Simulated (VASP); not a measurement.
# Cs3Hg (Pm-3m) in VASP: single point with PBEsol

Aim: the single point of Cs3Hg with PBEsol.

Program: VASP 6.6.1. These are calculated values, not measurements. Logs are shortened: lines on timing, memory, paths and dates and some standing lists are left out, and cuts for length are marked.

## 1. The cell of the first run

The structure is cubic, space group Pm-3m (No. 221). Conventional cell: a = 6.784 Å, b = 6.784 Å, c = 6.784 Å, α = 90.00°, β = 90.00°, γ = 90.00°.

## 2. Single point, PBEsol

File INCAR:

```
SYSTEM = Cs3Hg
PREC = Accurate
ENCUT = 520
EDIFF = 1E-6
ISMEAR = 1
SIGMA = 0.1
LREAL = .False.
LASPH = .True.
NELM = 100
ALGO = Normal
ISIF = 2
LWAVE = .False.
LCHARG = .False.
GGA = PS
NBANDS = 28
```

File KPOINTS:

```
regular mesh
0
Gamma
  4 4 4
  0 0 0
```

File POSCAR:

```
Cs3Hg
1.0
    6.7835370000      0.0000000000      0.0000000000
    0.0000000000      6.7835370000      0.0000000000
    0.0000000000      0.0000000000      6.7835370000
Cs Hg
3 1
Direct
    0.0000000000      0.5000000000      0.5000000000
    0.5000000000      0.0000000000      0.5000000000
    0.5000000000      0.5000000000      0.0000000000
    0.0000000000      0.0000000000      0.0000000000
```

Potentials or basis: VASP PAW PBE potentials, release 64 (Cs_sv, Hg).

Launch:

```sh
cat potpaw_PBE.64/Cs_sv/POTCAR potpaw_PBE.64/Hg/POTCAR > POTCAR
mpirun -np 1 vasp_std > vasp.out
```

OUTCAR:

```text
SYSTEM = Cs3Hg
   PREC = Accurate
   ENCUT = 520
   EDIFF = 1E-6
   ISMEAR = 1
   LREAL = .False.
   LASPH = .True.
   NELM = 100
   ISIF = 2
   GGA = PS

 ion  position               nearest neighbor table
   1  0.000  0.500  0.500-
   2  0.500  0.000  0.500-
   3  0.500  0.500  0.000-
   4  0.000  0.000  0.000-

  LATTYP: Found a simple cubic cell.
 ALAT       =     6.7835370000

  Lattice vectors:

 A1 = (   6.7835370000,   0.0000000000,   0.0000000000)
 A2 = (   0.0000000000,   6.7835370000,   0.0000000000)
 A3 = (   0.0000000000,   0.0000000000,   6.7835370000)

Analysis of symmetry for initial positions (statically):
=====================================================================
 Subroutine PRICEL returns:
 Original cell was already a primitive cell.

 Routine SETGRP: Setting up the symmetry group for a
 simple cubic supercell.

 Subroutine GETGRP returns: Found 48 space group operations
 (whereof 48 operations were pure point group operations)
 out of a pool of 48 trial point group operations.

The static configuration has the point symmetry O_h .

Analysis of symmetry for dynamics (positions and initial velocities):
=====================================================================
 Subroutine PRICEL returns:
 Original cell was already a primitive cell.

 Routine SETGRP: Setting up the symmetry group for a
 simple cubic supercell.

 Subroutine GETGRP returns: Found 48 space group operations
 (whereof 48 operations were pure point group operations)
 out of a pool of 48 trial point group operations.

The dynamic configuration has the point symmetry O_h .

 Subroutine INISYM returns: Found 48 space group operations
 (whereof 48 operations are pure point group operations),
 and found     1 'primitive' translations

----------------------------------------------------------------------------------------

                                     Primitive cell

  volume of cell :     312.1538

  direct lattice vectors                    reciprocal lattice vectors
     6.783537000  0.000000000  0.000000000     0.147415721  0.000000000  0.000000000
     0.000000000  6.783537000  0.000000000     0.000000000  0.147415721  0.000000000
     0.000000000  0.000000000  6.783537000     0.000000000  0.000000000  0.147415721

  length of vectors
[... 68 lines left out ...]
   LASPH  =      T    aspherical Exc in radial PAW
   ENCUT  =  520.0 eV  38.22 Ry    6.18 a.u.  12.61 12.61 12.61*2*pi/ulx,y,z
   NELM   =    100;   NELMIN=  2; NELMDL= -5     # of ELM steps
   EDIFF  = 0.1E-05   stopping-criterion for ELM
   LREAL  =      F    real-space projection
   EDIFFG = 0.1E-04   stopping-criterion for IOM
   NSW    =      0    number of steps for IOM
   IBRION =     -1    ionic relax: 0-MD 1-quasi-New 2-CG
   NFREE  =      0    steps in history (QN), initial steepest desc. (CG)
   ISIF   =      2    stress and relaxation
   ISYM   =      2    0-nonsym 1-usesym 2-fastsym
   POTIM  = 0.5000    time-step for ionic-motion
   TEBEG  =    0.0;   TEEND  =   0.0 temperature during run
   PSTRESS=    0.0 pullay stress
   NELECT =      39.0000    total number of electrons
   NUPDOWN=      -1.0000    fix difference up-down
   EMIN   =  10.00;   EMAX   =-10.00  energy-range for DOS
   EFERMI =   0.00;   METHOD = LEGACY
   ISMEAR =     1;   SIGMA  =   0.10  broadening in eV -4-tet -1-fermi 0-gaus
   EFERMI_NEDOS =   21; number of points for ismear=-14 and -15
   IALGO  =     38    algorithm
   IMIX   =      4    mixing-type and parameters
     AMIX     =   0.40;   BMIX     =  1.00
     AMIX_MAG =   1.60;   BMIX_MAG =  1.00
  volume/ion in A,a.u.               =      78.04       526.63
  Fermi-wavevector in a.u.,A,eV,Ry     =   0.818415  1.546580  9.113221  0.669803
  Thomas-Fermi vector in A             =   1.929037
   LORBIT       =      0    0 simple, 1 ext, 2 COOP (PROOUT), +10 PAW based schemes
   GGA     = PS    functional components
   LHFCALC =     F    Hartree Fock is set to
   AEXX    =    0.0000 exact exchange contribution
   IVDW    =     0    specifies the selected vdW correction
   LEPSILON=     F    determine dielectric tensor
   LRPA    =     F    only Hartree local field effects (RPA)
 non-spin polarized calculation
 Methfessel and Paxton  Order N= 1 SIGMA  =   0.10
  energy-cutoff  :      520.00
  volume of cell :      312.15
 maximum number of plane-waves:      8480
   NGX = 25   NGY = 25   NGZ = 25

 number of electron      39.0000012 magnetization

 Free energy of the ion-electron system (eV)
  ---------------------------------------------------
  ext. energy  EPLUGINS =         0.00000000
  ---------------------------------------------------
  free energy    TOTEN  =        -3.28451203 eV

  energy without entropy =       -3.28269681  energy(sigma->0) =       -3.28390695

 E-fermi :   0.9173     XC(G=0):  -6.3959

 val. band max:        0.8822012770   @ k =   0.5000   0.2500   0.0000
 cond. band min:       0.9583685918   @ k =   0.2500   0.2500   0.0000
 fundamental gap:      0.0761673148
 Fermi energy:         0.9173295493

 k-point     1 :       0.0000    0.0000    0.0000
  band No.  band energies     occupation
      1     -22.8746      2.00000
      2     -22.8394      2.00000
      3     -22.8394      2.00000
      4      -9.8229      2.00000
      5      -9.8229      2.00000
      6      -9.8229      2.00000
[... 299 lines left out ...]
     27       3.5344      0.00000
     28       3.5344      0.00000

------------------------ aborting loop because EDIFF is reached ----------------------------------------

  FORCE on cell =-STRESS in cart. coord.  units (eV):
  Direction    XX          YY          ZZ          XY          YZ          ZX
  --------------------------------------------------------------------------------------
  -------------------------------------------------------------------------------------
  Total       -0.6287584     -0.6287584     -0.6287584      0.0000000      0.0000000      0.0000000
  in kB       -3.2271995     -3.2271995     -3.2271995      0.0000000      0.0000000      0.0000000
  external PRESSURE =      -3.2271995 kB  Pullay stress =       0.0000000 kB

 VOLUME and BASIS-vectors are now :
 -----------------------------------------------------------------------------
  energy-cutoff  :      520.00
  volume of cell :      312.15
      direct lattice vectors                 reciprocal lattice vectors
     6.783537000  0.000000000  0.000000000     0.147415721  0.000000000  0.000000000
     0.000000000  6.783537000  0.000000000     0.000000000  0.147415721  0.000000000
     0.000000000  0.000000000  6.783537000     0.000000000  0.000000000  0.147415721

 POSITION                                       TOTAL-FORCE (eV/Angst)
 -----------------------------------------------------------------------------------
      0.00000      3.39177      3.39177         0.000000      0.000000      0.000000
      3.39177      0.00000      3.39177         0.000000      0.000000      0.000000
      3.39177      3.39177      0.00000         0.000000      0.000000      0.000000
      0.00000      0.00000      0.00000         0.000000      0.000000      0.000000
 -----------------------------------------------------------------------------------
    total drift:                                0.000000      0.000000      0.000000

  FREE ENERGIE OF THE ION-ELECTRON SYSTEM (eV)
  ---------------------------------------------------
  free  energy   TOTEN  =        -3.2845120285 eV

  energy  without entropy=       -3.2826968072  energy(sigma->0) =       -3.28390695
```

OSZICAR:

```text
N       E                     dE             d eps       ncg     rms          rms(c)
DAV:   1     0.286005131764E+03    0.28601E+03   -0.14053E+04   560   0.106E+03
DAV:   2     0.268732037249E+02   -0.25913E+03   -0.25367E+03   716   0.220E+02
DAV:   3    -0.277809641385E+01   -0.29651E+02   -0.29509E+02   660   0.773E+01
DAV:   4    -0.330952773711E+01   -0.53143E+00   -0.53006E+00   668   0.112E+01
DAV:   5    -0.331424725335E+01   -0.47195E-02   -0.47186E-02   688   0.105E+00    0.871E-01
DAV:   6    -0.328938534105E+01    0.24862E-01   -0.57448E-02   632   0.110E+00    0.419E-01
DAV:   7    -0.328422477120E+01    0.51606E-02   -0.16038E-02   656   0.488E-01    0.320E-01
DAV:   8    -0.328428204733E+01   -0.57276E-04   -0.75989E-03   672   0.291E-01    0.627E-02
DAV:   9    -0.328450102719E+01   -0.21898E-03   -0.51360E-04   616   0.885E-02    0.156E-02
DAV:  10    -0.328451225516E+01   -0.11228E-04   -0.45924E-05   680   0.207E-02    0.729E-03
DAV:  11    -0.328451202847E+01    0.22670E-06   -0.47536E-06   492   0.725E-03
   1 F= -.32845120E+01 E0= -.32839070E+01  d E =-.181522E-02
```

Wall time 57 s (1 thread of AMD EPYC 7R43 (Zen 3), shared host); peak memory 0.34 GiB.

What came out:

- Free energy: -3.2845 eV
- Pressure: -0.3 GPa
- Band gap on the k mesh: zero (an odd number of electrons rules out a gap without spin polarisation)

Caveat: the PAW data sets were made with another functional, which shifts forces and pressure a little; spin-orbit coupling is left out, which moves the levels of the heavy elements.
